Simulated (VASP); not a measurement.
# KCr4O8 (I4/m) in VASP: electric field gradients with PBEsol+U

Aim: the electric field gradients of KCr4O8 with PBEsol+U.

Program: VASP 6.6.1. These are calculated values, not measurements. Logs are shortened: lines on timing, memory, paths and dates and some standing lists are left out, and cuts for length are marked.

## Step 1: The cell of the first run

Symmetry: I4/m, No. 87, tetragonal system. The conventional cell has a = 9.948 Å, b = 9.948 Å, c = 3.007 Å, α = 90.00°, β = 90.00°, γ = 90.00°. Within 3.9 Å of K (site symmetry 4/m) lie 12 O at 2.95 to 3.38 Å and 2 K at 3.01 Å and 4 Cr at 3.66 Å. Cr (site symmetry m) has 6 O at 1.91 to 2.00 Å within 2.5 Å. Within 3.1 Å of O (site symmetry m) lie 3 Cr at 1.96 to 2.00 Å and 9 O at 2.57 to 3.01 Å and 2 K at 2.95 Å. O (site symmetry m) has 3 Cr at 1.91 to 1.95 Å and 1 O at 2.57 Å within 2.6 Å.

## Step 2: Electric field gradients, PBEsol+U, collinear spin, ferromagnetic start

The input, INCAR:

```
SYSTEM = KCr4O8
  PREC = Accurate
  ENCUT = 520
  EDIFF = 1E-8
  ISMEAR = -1
  SIGMA = 0.05
  LREAL = .FALSE.
  LASPH = .TRUE.
  NELM = 200
  ALGO = Normal
  ISIF = 2
  LWAVE = .FALSE.
  LCHARG = .FALSE.
  ISPIN = 2
  MAGMOM = 0 2 2 2 2 0 0 0 0 0 0 0 0
  LORBIT = 11
  LMAXMIX = 4
  LDAU = .TRUE.
  LDAUTYPE = 2
  LDAUL = -1 2 -1
  LDAUU = 0 3.7 0
  LDAUJ = 0 0 0
  LDAUPRINT = 1
  GGA = PS
  LEFG = .TRUE.
  NBANDS = 68
  GGA_COMPAT = .FALSE.
```

The input, KPOINTS:

```
Automatic mesh
0
G
  4 4 4
  0 0 0
```

The input, POSCAR:

```
KCr4O8
1.0
   -4.9738170000      4.9738170000      1.5036750000
    4.9738170000     -4.9738170000      1.5036750000
    4.9738170000      4.9738170000     -1.5036750000
K Cr O
1 4 8
Direct
    0.5000000000      0.5000000000      0.0000000000
    0.1646070000      0.3481190000      0.5127260000
    0.8353930000      0.6518810000      0.4872740000
    0.6518810000      0.1646070000      0.8164880000
    0.3481190000      0.8353930000      0.1835120000
    0.2022645000      0.1546385000      0.3569030000
    0.7977355000      0.8453615000      0.6430970000
    0.8453615000      0.2022645000      0.0476260000
    0.1546385000      0.7977355000      0.9523740000
    0.1627020000      0.5397080000      0.7024100000
    0.8372980000      0.4602920000      0.2975900000
    0.4602920000      0.1627020000      0.6229940000
    0.5397080000      0.8372980000      0.3770060000
```

Potentials or basis: VASP PAW PBE potentials, release 64 (K_sv, Cr_pv, O).

Launch:

```sh
> cat potpaw_PBE.64/K_sv/POTCAR potpaw_PBE.64/Cr_pv/POTCAR potpaw_PBE.64/O/POTCAR > POTCAR
> mpirun -np 1 vasp_std > vasp.out
```

OUTCAR:

```text
SYSTEM = KCr4O8
   PREC = Accurate
   ENCUT = 520
   EDIFF = 1E-8
   ISMEAR = -1
   LREAL = .FALSE.
   LASPH = .TRUE.
   NELM = 200
   ISIF = 2
   ISPIN = 2
   LORBIT = 11
   GGA = PS

 ion  position               nearest neighbor table
   1  0.500  0.500  0.000-
   2  0.165  0.348  0.513-  10 1.91  13 1.95  13 1.95   6 1.96   7 2.00   7 2.00   3 2.99   3 2.99

   3  0.835  0.652  0.487-  11 1.91  12 1.95  12 1.95   7 1.96   6 2.00   6 2.00   2 2.99   2 2.99

   4  0.652  0.165  0.816-  12 1.91  10 1.95  10 1.95   8 1.96   9 2.00   9 2.00   5 2.99   5 2.99

   5  0.348  0.835  0.184-  13 1.91  11 1.95  11 1.95   9 1.96   8 2.00   8 2.00   4 2.99   4 2.99

   6  0.202  0.155  0.357-   2 1.96   3 2.00   3 2.00
   7  0.798  0.845  0.643-   3 1.96   2 2.00   2 2.00
   8  0.845  0.202  0.048-   4 1.96   5 2.00   5 2.00
   9  0.155  0.798  0.952-   5 1.96   4 2.00   4 2.00
  10  0.163  0.540  0.702-   2 1.91   4 1.95   4 1.95
  11  0.837  0.460  0.298-   3 1.91   5 1.95   5 1.95
  12  0.460  0.163  0.623-   4 1.91   3 1.95   3 1.95
  13  0.540  0.837  0.377-   5 1.91   2 1.95   2 1.95

  LATTYP: Found a body centered tetragonal cell.
 ALAT       =     9.9476340000
 C/A-ratio  =     0.3023181191

  Lattice vectors:

 A1 = (  -4.9738170000,   4.9738170000,   1.5036750000)
 A2 = (   4.9738170000,  -4.9738170000,   1.5036750000)
 A3 = (   4.9738170000,   4.9738170000,  -1.5036750000)

Analysis of symmetry for initial positions (statically):
=====================================================================
 Subroutine PRICEL returns:
 Original cell was already a primitive cell.

 Routine SETGRP: Setting up the symmetry group for a
 body centered tetragonal supercell.

 Subroutine GETGRP returns: Found  8 space group operations
 (whereof  8 operations were pure point group operations)
 out of a pool of 16 trial point group operations.

The static configuration has the point symmetry C_4h.

Analysis of symmetry for dynamics (positions and initial velocities):
=====================================================================
 Subroutine PRICEL returns:
 Original cell was already a primitive cell.

 Routine SETGRP: Setting up the symmetry group for a
 body centered tetragonal supercell.

 Subroutine GETGRP returns: Found  8 space group operations
 (whereof  8 operations were pure point group operations)
 out of a pool of 16 trial point group operations.

The dynamic configuration has the point symmetry C_4h.

Analysis of structural, dynamic, and magnetic symmetry:
=====================================================================
 Subroutine PRICEL returns:
 Original cell was already a primitive cell.

 Routine SETGRP: Setting up the symmetry group for a
 body centered tetragonal supercell.

 Subroutine GETGRP returns: Found  8 space group operations
 (whereof  8 operations were pure point group operations)
 out of a pool of 16 trial point group operations.

The overall configuration has the point symmetry C_4h.

 Subroutine INISYM returns: Found  8 space group operations
 (whereof  8 operations are pure point group operations),
 and found     1 'primitive' translations

----------------------------------------------------------------------------------------

                                     Primitive cell

  volume of cell :     148.7968

  direct lattice vectors                    reciprocal lattice vectors
    -4.973817000  4.973817000  1.503675000     0.000000000  0.100526417  0.332518663
     4.973817000 -4.973817000  1.503675000     0.100526417  0.000000000  0.332518663
     4.973817000  4.973817000 -1.503675000     0.100526417  0.100526417  0.000000000

  length of vectors
[... 2167 lines left out ...]

  FORCE on cell =-STRESS in cart. coord.  units (eV):
  Direction    XX          YY          ZZ          XY          YZ          ZX
  --------------------------------------------------------------------------------------
  -------------------------------------------------------------------------------------
  Total       -6.4109493     -6.4109493     -7.3353782      0.0000014      0.0000000      0.0000000
  in kB      -69.0302345    -69.0302345    -78.9840714      0.0000150      0.0000000      0.0000000
  external PRESSURE =     -72.3481801 kB  Pullay stress =       0.0000000 kB

 VOLUME and BASIS-vectors are now :
 -----------------------------------------------------------------------------
  energy-cutoff  :      520.00
  volume of cell :      148.80
      direct lattice vectors                 reciprocal lattice vectors
    -4.973817000  4.973817000  1.503675000     0.000000000  0.100526417  0.332518663
     4.973817000 -4.973817000  1.503675000     0.100526417  0.000000000  0.332518663
     4.973817000  4.973817000 -1.503675000     0.100526417  0.100526417  0.000000000

 POSITION                                       TOTAL-FORCE (eV/Angst)
 -----------------------------------------------------------------------------------
      0.00000      0.00000      1.50368         0.000000      0.000000      0.000000
      3.46296      1.63745     -0.00000        -0.024650      0.017130      0.000000
      1.51086      3.33637      1.50368         0.024650     -0.017130      0.000000
      1.63745      6.48467     -0.00000         0.017130      0.024650      0.000000
      3.33637     -1.51086      1.50368        -0.017130     -0.024650      0.000000
      1.53829      2.01205     -0.00000         0.235010      0.305586      0.000000
      3.43553      2.96176      1.50368        -0.235010     -0.305586     -0.000000
     -2.96176      3.43553      1.50368         0.305586     -0.235010      0.000000
      7.93558      1.53829      0.00000        -0.305586      0.235010      0.000000
      5.36882      1.61850      0.00000         0.013835     -0.045527      0.000000
     -0.39500      3.35532      1.50367        -0.013835      0.045527      0.000000
      1.61850      4.57882      0.00000        -0.045527     -0.013835     -0.000000
      3.35532      0.39500      1.50367         0.045527      0.013835      0.000000
 -----------------------------------------------------------------------------------
    total drift:                               -0.000000     -0.000000     -0.000000

  FREE ENERGIE OF THE ION-ELECTRON SYSTEM (eV)
  ---------------------------------------------------
  free  energy   TOTEN  =       -98.0154615993 eV

  energy  without entropy=      -97.9828290244  energy(sigma->0) =      -97.99914531

 Electric field gradients (V/A^2)
---------------------------------------------------------------------
 ion       V_xx      V_yy      V_zz      V_xy      V_xz      V_yz
---------------------------------------------------------------------
   1     -15.092   -15.092    30.184    -0.001    -0.000    -0.000
   2       5.871    35.734   -41.605    16.299    -0.000    -0.000
   3       5.871    35.734   -41.605    16.299    -0.000    -0.000
   4      35.734     5.871   -41.604   -16.302    -0.000    -0.000
   5      35.734     5.871   -41.604   -16.302    -0.000    -0.000
   6       0.742    -6.790     6.048    -9.008    -0.000    -0.000
   7       0.742    -6.790     6.048    -9.008    -0.000    -0.000
   8      -6.791     0.741     6.050     9.005    -0.001    -0.001
   9      -6.791     0.741     6.050     9.005    -0.001    -0.001
  10       6.939     7.838   -14.777    -9.664    -0.000    -0.000
  11       6.939     7.838   -14.777    -9.664    -0.000    -0.000
  12       7.839     6.939   -14.778     9.659    -0.000    -0.000
  13       7.839     6.939   -14.778     9.659    -0.000    -0.000
---------------------------------------------------------------------

 Electric field gradients after diagonalization (V/A^2)
 (convention: |V_zz| > |V_xx| > |V_yy|)
----------------------------------------------------------------------
 ion       V_xx      V_yy      V_zz     asymmetry (V_yy - V_xx)/ V_zz
----------------------------------------------------------------------
   1     -15.093   -15.092    30.184       0.000
   2     -41.605    -1.302    42.907       0.939
   3     -41.605    -1.302    42.907       0.939
   4     -41.604    -1.305    42.909       0.939
   5     -41.604    -1.305    42.909       0.939
   6       6.740     6.048   -12.788       0.054
   7       6.740     6.048   -12.788       0.054
   8       6.736     6.050   -12.786       0.054
   9       6.736     6.050   -12.786       0.054
  10     -14.777    -2.286    17.063       0.732
  11     -14.777    -2.286    17.063       0.732
  12     -14.778    -2.280    17.058       0.733
  13     -14.778    -2.280    17.058       0.733
----------------------------------------------------------------------

           NMR quadrupolar parameters

 Cq : quadrupolar parameter    Cq=e*Q*V_zz/h
 eta: asymmetry parameters     (V_yy - V_xx)/ V_zz
 Q  : nuclear electric quadrupole moment in mb (millibarn)
----------------------------------------------------------------------
 ion       Cq(MHz)       eta       Q (mb)
----------------------------------------------------------------------
   1       0.073       0.000       1.000
   2       0.104       0.939       1.000
   3       0.104       0.939       1.000
   4       0.104       0.939       1.000
   5       0.104       0.939       1.000
   6      -0.031       0.054       1.000
   7      -0.031       0.054       1.000
   8      -0.031       0.054       1.000
   9      -0.031       0.054       1.000
  10       0.041       0.732       1.000
  11       0.041       0.732       1.000
  12       0.041       0.733       1.000
  13       0.041       0.733       1.000
----------------------------------------------------------------------

 total charge

# of ion       s       p       d       tot
------------------------------------------
    1        1.953   5.569   0.025   7.547
    2        0.336   6.411   3.943  10.690
    3        0.336   6.411   3.943  10.690
    4        0.336   6.411   3.943  10.690
    5        0.336   6.411   3.943  10.690
    6        1.561   3.430   0.000   4.991
    7        1.561   3.430   0.000   4.991
    8        1.561   3.430   0.000   4.991
    9        1.561   3.430   0.000   4.991
   10        1.563   3.433   0.000   4.996
   11        1.563   3.433   0.000   4.996
   12        1.563   3.433   0.000   4.996
   13        1.563   3.433   0.000   4.996
--------------------------------------------------
tot         15.793  58.663  15.799  90.254

 magnetization (x)

# of ion       s       p       d       tot
------------------------------------------
    1       -0.000  -0.001   0.000  -0.001
    2        0.026   0.033   2.503   2.563
    3        0.026   0.033   2.503   2.563
    4        0.026   0.033   2.503   2.563
    5        0.026   0.033   2.503   2.563
    6       -0.002  -0.096   0.000  -0.099
    7       -0.002  -0.096   0.000  -0.099
    8       -0.002  -0.096   0.000  -0.099
    9       -0.002  -0.096   0.000  -0.099
   10       -0.007  -0.227   0.000  -0.234
   11       -0.007  -0.227   0.000  -0.234
   12       -0.007  -0.227   0.000  -0.234
   13       -0.007  -0.227   0.000  -0.234
--------------------------------------------------
tot          0.066  -1.162  10.014   8.918
```

It took 33 min on 1 thread of Intel Xeon 8259CL, shared host; peak memory 0.63 GiB.

Results:

```yaml
Free_energy: -98.0155 eV
Pressure: -7.2 GPa
Largest_force: 0.386 eV/Å
Band_gap_on_the_k_mesh: zero (filled and empty bands overlap)
Net_moment: 9.00 μB per cell
Site_moments: K -0.00; Cr +2.56; O -0.10, -0.23 (each value once) μB
Largest_electric_field_gradient_by_atom: K +30.2; Cr +42.9; O -12.8, +17.1 (each value once) V/Å²
Valence_electrons_inside_the_program's_atomic_spheres: K 7.55; Cr 10.69; O 4.99, 5.00 (each value once)
```

Forces in eV/Å, atoms in the order of the input:
```
K    0.000  0.000  0.000
Cr  -0.025  0.017  0.000
Cr   0.025 -0.017  0.000
Cr   0.017  0.025  0.000
Cr  -0.017 -0.025  0.000
O    0.235  0.306  0.000
O   -0.235 -0.306  0.000
O    0.306 -0.235  0.000
O   -0.306  0.235  0.000
O    0.014 -0.046  0.000
O   -0.014  0.046  0.000
O   -0.046 -0.014  0.000
O    0.046  0.014  0.000
```

Electric field gradients, principal values (V/Å²):
| atom | least | middle | greatest (by size) |
| --- | --- | --- | --- |
| 1 K | -15.092 | -15.093 | 30.184 |
| 2 Cr | -1.302 | -41.605 | 42.907 |
| 3 Cr | -1.302 | -41.605 | 42.907 |
| 4 Cr | -1.305 | -41.604 | 42.909 |
| 5 Cr | -1.305 | -41.604 | 42.909 |
| 6 O | 6.048 | 6.740 | -12.788 |
| 7 O | 6.048 | 6.740 | -12.788 |
| 8 O | 6.050 | 6.736 | -12.786 |
| 9 O | 6.050 | 6.736 | -12.786 |
| 10 O | -2.286 | -14.777 | 17.063 |
| 11 O | -2.286 | -14.777 | 17.063 |
| 12 O | -2.280 | -14.778 | 17.058 |
| 13 O | -2.280 | -14.778 | 17.058 |

Eigenvalues of the final occupation matrices:
```
    site  spin  trace               eigenvalues
site 2 d     1   3.24  0.38 0.41 0.61 0.89 0.95
site 2 d     2   0.73  0.06 0.07 0.08 0.26 0.28
site 3 d     1   3.24  0.38 0.41 0.61 0.89 0.95
site 3 d     2   0.73  0.06 0.07 0.08 0.26 0.28
site 4 d     1   3.24  0.38 0.41 0.61 0.89 0.95
site 4 d     2   0.73  0.06 0.07 0.08 0.26 0.28
site 5 d     1   3.24  0.38 0.41 0.61 0.89 0.95
site 5 d     2   0.73  0.06 0.07 0.08 0.26 0.28
```

Caveat: the k points lie up to 0.55 Å⁻¹ apart; without QUAD_EFG the Cq values of the log hold for a quadrupole moment of 1 mb, not for the nuclei; the PAW data sets were made with another functional, which shifts forces and pressure a little; the run started ferromagnetic, and an antiferromagnetic order may lie lower in energy. The state reached can hang on the start; a lower one may exist.
